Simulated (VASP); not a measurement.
# Shielding tensors and field gradients of GaPO4, part 2 of 3

Aim: NMR shielding tensors and field gradients of GaPO4. The cell has space group P3_121. The start is a cell from a database of measured crystal structures.

VASP 6.6.1, plane waves and PAW; the level of theory is named at each step.

So far, gap on the k-mesh (eV): step 2 (ground state) 4.66.

**3. Shielding tensors**

This step: chemical shifts by linear response (GIPAW), LDA; plane waves and PAW (Ga_d, P, O) (VASP 6.6.1).

LCHIMAG computes the induced currents by linear response. It needs tightly converged orbitals and a cutoff well above the default; LEFG adds the field gradients at no cost.

INCAR

```
SYSTEM = GaPO4
PREC = Accurate
ENCUT = 520
EDIFF = 1E-08
NELM = 100
ISMEAR = 0
SIGMA = 0.01
LREAL = Auto
ALGO = Normal
GGA = CA
NBANDS = 81
LWAVE = .FALSE.
LCHARG = .FALSE.
KPAR = 4
LCHIMAG = .TRUE.
LEFG = .TRUE.
DQ = 0.001
ICHIBARE = 1
LNMR_SYM_RED = .TRUE.
```

POSCAR

```
GaPO4
1.0
    4.8990000000      0.0000000000      0.0000000000
   -2.4495000000      4.2426584531      0.0000000000
    0.0000000000      0.0000000000     11.0340000000
Ga P O
3 3 12
Direct
    0.5435000000      0.5435000000      0.0000000000
    0.0000000000      0.4565000000      0.6666666667
    0.4565000000      0.0000000000      0.3333333333
    0.5442000000      0.5442000000      0.5000000000
    0.0000000000      0.4558000000      0.1666666667
    0.4558000000      0.0000000000      0.8333333333
    0.5913000000      0.8627000000      0.4610333333
    0.1373000000      0.7286000000      0.7943666667
    0.2714000000      0.4087000000      0.1277000000
    0.8627000000      0.5913000000      0.5389666667
    0.7286000000      0.1373000000      0.2056333333
    0.4087000000      0.2714000000      0.8723000000
    0.5931000000      0.9100000000      0.9405333333
    0.0900000000      0.6831000000      0.2738666667
    0.3169000000      0.4069000000      0.6072000000
    0.9100000000      0.5931000000      0.0594666667
    0.6831000000      0.0900000000      0.7261333333
    0.4069000000      0.3169000000      0.3928000000
```

KPOINTS

```
Automatic mesh
0
Gamma
4 4 2
0 0 0
```

Potentials, in the order of the species: Ga_d, P and O (LDA family, release 64).

Started as:

```
$ mpirun -np 8 vasp_std
```

The log of the run:

```text
[banner, memory and clock lines left out]
running    8 mpi-ranks, on    1 nodes
 distrk:  each k-point on    2 cores,    4 groups
 distr:  one band on    1 cores,    2 groups

 POSCAR found type information on POSCAR GaP O
 POSCAR found :  3 types and      18 ions
|                                                                             |
|           W    W    AA    RRRRR   N    N  II  N    N   GGGG   !!!           |
|           W    W   A  A   R    R  NN   N  II  NN   N  G    G  !!!           |
|           W    W  A    A  R    R  N N  N  II  N N  N  G       !!!           |
|           W WW W  AAAAAA  RRRRR   N  N N  II  N  N N  G  GGG   !            |
|           WW  WW  A    A  R   R   N   NN  II  N   NN  G    G                |
|           W    W  A    A  R    R  N    N  II  N    N   GGGG   !!!           |
|                                                                             |
|     For optimal performance we recommend to set                             |
|       NCORE = 2 up to number-of-cores-per-socket                            |
|     NCORE specifies how many cores store one orbital (NPAR=cpu/NCORE).      |
|     This setting can greatly improve the performance of VASP for DFT.       |
|     The default, NCORE=1 might be grossly inefficient on modern             |
|     multi-core architectures or massively parallel machines. Do your        |
|     Unfortunately you need to use the default for GW and RPA                |
|     calculations (for HF NCORE is supported but not extensively tested      |
|     yet).                                                                   |
|                                                                             |

 LDA part: xc-table for (Slater(with rela. corr.)+CA(PZ))
 , standard interpolation
|                                                                             |
|           W    W    AA    RRRRR   N    N  II  N    N   GGGG   !!!           |
|           W    W   A  A   R    R  NN   N  II  NN   N  G    G  !!!           |
|           W    W  A    A  R    R  N N  N  II  N N  N  G       !!!           |
|           W WW W  AAAAAA  RRRRR   N  N N  II  N  N N  G  GGG   !            |
|           WW  WW  A    A  R   R   N   NN  II  N   NN  G    G                |
|           W    W  A    A  R    R  N    N  II  N    N   GGGG   !!!           |
|                                                                             |
|     The number of bands has been changed from the values supplied in        |
|     The orbitals not found in the WAVECAR file will be initialized with     |
|     random numbers, which is usually adequate. For correlated               |
|     calculations, however, you should redo the groundstate calculation.     |
|     I found NBANDS = 81. Now, NBANDS = 82.                                  |
|                                                                             |

 POSCAR, INCAR and KPOINTS ok, starting setup
 FFT: planning ... GRIDC
 FFT: planning ... GRID_SOFT
 FFT: planning ... GRID
 WAVECAR not read
 entering main loop
       N       E                     dE             d eps       ncg     rms          rms(c)
DAV:   1     0.177270331770E+04    0.17727E+04   -0.56405E+04  1646   0.209E+03
DAV:   2     0.207946117118E+03   -0.15648E+04   -0.14192E+04  1520   0.678E+02
DAV:   3    -0.126579497783E+03   -0.33453E+03   -0.32663E+03  1506   0.235E+02
DAV:   4    -0.153820724513E+03   -0.27241E+02   -0.26996E+02  1796   0.742E+01
DAV:   5    -0.154595706888E+03   -0.77498E+00   -0.77195E+00  1816   0.120E+01    0.428E+01
DAV:   6    -0.136376040160E+03    0.18220E+02   -0.59519E+01  2288   0.635E+01    0.215E+01
DAV:   7    -0.136633995929E+03   -0.25796E+00   -0.86981E+00  1544   0.104E+01    0.633E+00
DAV:   8    -0.136480542364E+03    0.15345E+00   -0.83196E-01  2032   0.505E+00    0.200E+00
DAV:   9    -0.136452472969E+03    0.28069E-01   -0.13624E-01  2376   0.417E+00    0.468E-01
DAV:  10    -0.136451225435E+03    0.12475E-02   -0.20151E-02  1926   0.120E+00    0.217E-01
DAV:  11    -0.136451275395E+03   -0.49960E-04   -0.30869E-03  2016   0.310E-01    0.900E-02
DAV:  12    -0.136451318852E+03   -0.43457E-04   -0.48167E-04  1694   0.117E-01    0.250E-02
DAV:  13    -0.136451310131E+03    0.87207E-05   -0.66201E-05  2392   0.908E-02    0.730E-03
DAV:  14    -0.136451310420E+03   -0.28863E-06   -0.99017E-06  1484   0.147E-02    0.443E-03
DAV:  15    -0.136451310566E+03   -0.14622E-06   -0.69636E-07  2096   0.938E-03    0.289E-03
DAV:  16    -0.136451310450E+03    0.11565E-06   -0.98908E-07  2256   0.992E-03    0.103E-03
DAV:  17    -0.136451310453E+03   -0.30304E-08   -0.93034E-08  1488   0.147E-03
ion   1
     0.0000000     0.0443455     0.0669175    -0.0866510    -0.1159045    -0.0256029
     0.0000481     0.0443455     0.0669175    -0.0866510    -0.1159045    -0.0256029
     0.0000628     0.0443455     0.0669175    -0.0866510    -0.1159045    -0.0256029
     0.0000820     0.0443455     0.0669175    -0.0866510    -0.1159045    -0.0256029
     0.0001070     0.0443455     0.0669175    -0.0866510    -0.1159044    -0.0256029

     0.0000000   -16.1626311    -2.9285690    12.0832819     5.0724302     9.3314995
     0.0000481   -16.1620645    -2.9284253    12.0829192     5.0721813     9.3311723
     0.0000628   -16.1617931    -2.9283555    12.0827435     5.0720605     9.3310156
     0.0000820   -16.1613811    -2.9282492    12.0824758     5.0718764     9.3307778
     0.0001070   -16.1607591    -2.9280881    12.0820704     5.0715974     9.3304186

ion   2
     0.0000000    -0.0443455     0.0669175    -0.0866510     0.1159045    -0.0256029
     0.0000481    -0.0443455     0.0669175    -0.0866510     0.1159045    -0.0256029
     0.0000628    -0.0443455     0.0669175    -0.0866510     0.1159045    -0.0256029
     0.0000820    -0.0443455     0.0669175    -0.0866510     0.1159045    -0.0256029
     0.0001070    -0.0443455     0.0669175    -0.0866510     0.1159044    -0.0256029

     0.0000000    16.1626311    -2.9285690    12.0832819    -5.0724302     9.3314995
     0.0000481    16.1620645    -2.9284253    12.0829192    -5.0721813     9.3311723
     0.0000628    16.1617931    -2.9283555    12.0827435    -5.0720605     9.3310156
     0.0000820    16.1613811    -2.9282492    12.0824758    -5.0718764     9.3307778
     0.0001070    16.1607591    -2.9280881    12.0820704    -5.0715974     9.3304186

ion   3
     0.0000000     0.0000000    -0.1338350    -0.0866510    -0.0000000     0.0512058
     0.0000481     0.0000000    -0.1338349    -0.0866510    -0.0000000     0.0512058
     0.0000628     0.0000000    -0.1338349    -0.0866510    -0.0000000     0.0512058
     0.0000820     0.0000000    -0.1338349    -0.0866510    -0.0000000     0.0512058
[...]
RMM:   9    -0.373352978233E+03   -0.49684E-04   -0.24460E-04  4684   0.188E-02
RMM:  10    -0.373352987135E+03   -0.89022E-05   -0.35159E-05  4451   0.678E-03
RMM:  11    -0.373352988705E+03   -0.15701E-05   -0.82434E-06  3975   0.266E-03
RMM:  12    -0.373352989028E+03   -0.32239E-06   -0.13671E-06  3081   0.107E-03
RMM:  13    -0.373352989093E+03   -0.64962E-07   -0.34281E-07  2461   0.501E-04
RMM:  14    -0.373352989106E+03   -0.13815E-07   -0.58999E-08  1852   0.291E-04
RMM:  15    -0.373352989109E+03   -0.28916E-08   -0.14941E-08  1708   0.229E-04
BDIR= 3  IDIR= 1  IQ=  1
DAV:   1    -0.192570508871E+04   -0.19257E+04   -0.10079E-01  3056   0.123E+00
DAV:   2    -0.192570591543E+04   -0.82672E-03   -0.82671E-03  2744   0.389E-01
DAV:   3    -0.192570596055E+04   -0.45121E-04   -0.45121E-04  3800   0.807E-02
DAV:   4    -0.192570596079E+04   -0.24257E-06   -0.24254E-06  2888   0.582E-03
DAV:   5    -0.192570596080E+04   -0.90438E-08   -0.89599E-08  3396   0.124E-03
       N       E                     dE             d eps       ncg     rms
RMM:   1    -0.289453315045E+03   -0.28945E+03   -0.82888E+02  2604   0.210E+02
RMM:   2    -0.362520794929E+03   -0.73067E+02   -0.25363E+02  4273   0.443E+01
RMM:   3    -0.371764435680E+03   -0.92436E+01   -0.51435E+01  4635   0.148E+01
RMM:   4    -0.373210276390E+03   -0.14458E+01   -0.29595E+00  4403   0.367E+00
RMM:   5    -0.373332461791E+03   -0.12219E+00   -0.54858E-01  4718   0.134E+00
RMM:   6    -0.373350408753E+03   -0.17947E-01   -0.45265E-02  4618   0.408E-01
RMM:   7    -0.373352534356E+03   -0.21256E-02   -0.92739E-03  4697   0.146E-01
RMM:   8    -0.373352862909E+03   -0.32855E-03   -0.10512E-03  4620   0.496E-02
RMM:   9    -0.373352912086E+03   -0.49177E-04   -0.24265E-04  4693   0.187E-02
RMM:  10    -0.373352920911E+03   -0.88243E-05   -0.34815E-05  4455   0.675E-03
RMM:  11    -0.373352922468E+03   -0.15570E-05   -0.81819E-06  3978   0.265E-03
RMM:  12    -0.373352922787E+03   -0.31957E-06   -0.13564E-06  3089   0.107E-03
RMM:  13    -0.373352922852E+03   -0.64419E-07   -0.34098E-07  2474   0.499E-04
RMM:  14    -0.373352922865E+03   -0.13734E-07   -0.58685E-08  1862   0.290E-04
RMM:  15    -0.373352922868E+03   -0.28768E-08   -0.14903E-08  1720   0.229E-04
BDIR= 3  IDIR= 2  IQ= -1
DAV:   1    -0.192570307573E+04   -0.19257E+04   -0.10079E-01  3120   0.123E+00
DAV:   2    -0.192570390144E+04   -0.82571E-03   -0.82570E-03  2744   0.388E-01
DAV:   3    -0.192570394292E+04   -0.41484E-04   -0.41484E-04  3768   0.788E-02
DAV:   4    -0.192570394323E+04   -0.30268E-06   -0.30283E-06  2896   0.633E-03
DAV:   5    -0.192570394324E+04   -0.10633E-07   -0.10512E-07  3424   0.129E-03
DAV:   6    -0.192570394324E+04   -0.17349E-09   -0.22330E-09  1880   0.205E-04
       N       E                     dE             d eps       ncg     rms
RMM:   1    -0.289983820763E+03   -0.28998E+03   -0.83419E+02  2606   0.210E+02
RMM:   2    -0.362592417119E+03   -0.72609E+02   -0.25137E+02  4256   0.441E+01
RMM:   3    -0.371790243293E+03   -0.91978E+01   -0.50789E+01  4638   0.147E+01
RMM:   4    -0.373212689926E+03   -0.14224E+01   -0.29037E+00  4403   0.362E+00
RMM:   5    -0.373332143112E+03   -0.11945E+00   -0.53875E-01  4703   0.133E+00
RMM:   6    -0.373350650827E+03   -0.18508E-01   -0.46329E-02  4611   0.413E-01
RMM:   7    -0.373352886984E+03   -0.22362E-02   -0.10042E-02  4705   0.149E-01
RMM:   8    -0.373353229230E+03   -0.34225E-03   -0.10243E-03  4619   0.504E-02
RMM:   9    -0.373353279290E+03   -0.50059E-04   -0.24815E-04  4689   0.189E-02
RMM:  10    -0.373353288118E+03   -0.88277E-05   -0.32235E-05  4495   0.681E-03
RMM:  11    -0.373353289631E+03   -0.15130E-05   -0.79935E-06  4048   0.268E-03
RMM:  12    -0.373353289938E+03   -0.30713E-06   -0.12477E-06  3097   0.107E-03
RMM:  13    -0.373353289997E+03   -0.59600E-07   -0.32404E-07  2523   0.498E-04
RMM:  14    -0.373353290010E+03   -0.12867E-07   -0.54166E-08  1880   0.286E-04
RMM:  15    -0.373353290013E+03   -0.25414E-08   -0.14412E-08  1720   0.225E-04
BDIR= 3  IDIR= 2  IQ=  0
DAV:   1    -0.192570515939E+04   -0.19257E+04   -0.15272E-08  1568   0.909E-04
DAV:   2    -0.192570515939E+04   -0.95997E-09   -0.72827E-09  1568   0.492E-04
       N       E                     dE             d eps       ncg     rms
RMM:   1    -0.289987845616E+03   -0.28999E+03   -0.83418E+02  2606   0.210E+02
RMM:   2    -0.362576820137E+03   -0.72589E+02   -0.25117E+02  4255   0.441E+01
RMM:   3    -0.371790829998E+03   -0.92140E+01   -0.50799E+01  4638   0.147E+01
RMM:   4    -0.373212799339E+03   -0.14220E+01   -0.29003E+00  4403   0.362E+00
RMM:   5    -0.373331884819E+03   -0.11909E+00   -0.53713E-01  4701   0.133E+00
RMM:   6    -0.373350356876E+03   -0.18472E-01   -0.46063E-02  4604   0.412E-01
RMM:   7    -0.373352587699E+03   -0.22308E-02   -0.99879E-03  4697   0.148E-01
RMM:   8    -0.373352929820E+03   -0.34212E-03   -0.10157E-03  4606   0.497E-02
RMM:   9    -0.373352978610E+03   -0.48790E-04   -0.23976E-04  4676   0.186E-02
RMM:  10    -0.373352987317E+03   -0.87065E-05   -0.32054E-05  4467   0.674E-03
RMM:  11    -0.373352988826E+03   -0.15095E-05   -0.79317E-06  3988   0.265E-03
RMM:  12    -0.373352989130E+03   -0.30331E-06   -0.12295E-06  3063   0.106E-03
RMM:  13    -0.373352989189E+03   -0.59011E-07   -0.32160E-07  2487   0.494E-04
RMM:  14    -0.373352989201E+03   -0.12733E-07   -0.53716E-08  1850   0.285E-04
RMM:  15    -0.373352989204E+03   -0.25182E-08   -0.14228E-08  1693   0.225E-04
BDIR= 3  IDIR= 2  IQ=  1
DAV:   1    -0.192570551495E+04   -0.19257E+04   -0.10087E-01  3112   0.123E+00
DAV:   2    -0.192570633485E+04   -0.81990E-03   -0.81990E-03  2744   0.386E-01
DAV:   3    -0.192570637553E+04   -0.40683E-04   -0.40683E-04  3752   0.778E-02
DAV:   4    -0.192570637583E+04   -0.29623E-06   -0.29626E-06  2888   0.626E-03
DAV:   5    -0.192570637584E+04   -0.10524E-07   -0.10493E-07  3408   0.129E-03
DAV:   6    -0.192570637584E+04   -0.31037E-09   -0.22037E-09  1896   0.201E-04
       N       E                     dE             d eps       ncg     rms
RMM:   1    -0.289994638401E+03   -0.28999E+03   -0.83424E+02  2607   0.210E+02
RMM:   2    -0.362578122117E+03   -0.72583E+02   -0.25113E+02  4254   0.441E+01
RMM:   3    -0.371789873163E+03   -0.92118E+01   -0.50782E+01  4638   0.147E+01
RMM:   4    -0.373210654340E+03   -0.14208E+01   -0.28963E+00  4404   0.362E+00
RMM:   5    -0.373329491469E+03   -0.11884E+00   -0.53611E-01  4702   0.133E+00
RMM:   6    -0.373347892044E+03   -0.18401E-01   -0.45798E-02  4609   0.411E-01
RMM:   7    -0.373350108337E+03   -0.22163E-02   -0.99132E-03  4702   0.149E-01
RMM:   8    -0.373350453383E+03   -0.34505E-03   -0.10438E-03  4619   0.506E-02
RMM:   9    -0.373350503627E+03   -0.50244E-04   -0.24599E-04  4681   0.189E-02
RMM:  10    -0.373350512421E+03   -0.87940E-05   -0.32130E-05  4497   0.682E-03
RMM:  11    -0.373350513927E+03   -0.15060E-05   -0.79607E-06  4055   0.268E-03
RMM:  12    -0.373350514236E+03   -0.30937E-06   -0.12454E-06  3113   0.108E-03
RMM:  13    -0.373350514297E+03   -0.60257E-07   -0.33287E-07  2523   0.500E-04
RMM:  14    -0.373350514309E+03   -0.12798E-07   -0.53092E-08  1878   0.286E-04
RMM:  15    -0.373350514312E+03   -0.24678E-08   -0.13866E-08  1714   0.225E-04
       N       E                     dE             d eps       ncg     rms
RLQ:   1    -0.105281696668E+02   -0.10528E+02   -0.15345E+02  3390   0.544E+01
RLQ:   2    -0.110184268575E+02   -0.49026E+00   -0.27769E+00  4603   0.350E+00
RLQ:   3    -0.110589693335E+02   -0.40542E-01   -0.16297E-01  4354   0.923E-01
RLQ:   4    -0.110646592510E+02   -0.56899E-02   -0.23746E-02  4705   0.333E-01
RLQ:   5    -0.110654689155E+02   -0.80966E-03   -0.26523E-03  4433   0.113E-01
RLQ:   6    -0.110655604911E+02   -0.91576E-04   -0.38425E-04  4668   0.403E-02
RLQ:   7    -0.110655718408E+02   -0.11350E-04   -0.43936E-05  4374   0.140E-02
RLQ:   8    -0.110655731429E+02   -0.13021E-05   -0.52210E-06  4259   0.492E-03
RLQ:   9    -0.110655732982E+02   -0.15530E-06   -0.79610E-07  3469   0.189E-03
RLQ:  10    -0.110655733221E+02   -0.23953E-07   -0.11027E-07  2828   0.746E-04
RLQ:  11    -0.110655733253E+02   -0.32132E-08   -0.18590E-08  2250   0.365E-04
```

Run time: 24 min. Hardware: 8 MPI ranks of AMD EPYC 9R45, shared host; peak memory 5.5 GiB; 3.1 h of CPU time.

(Part 2 of 3 ends here.)

[Lines on the potential files, build, host, timing and source positions are cut from VASP's logs without a mark.]

[Logs are printed without paths, hosts, clocks, repeated set-up lines and the standing remarks that a program may print on its own settings, such as how far it seeks lower states.]

[Hosts, paths, dates, database ids (printed as entryN), source tags and the programs' standing remarks are cut or masked in the printed files.]
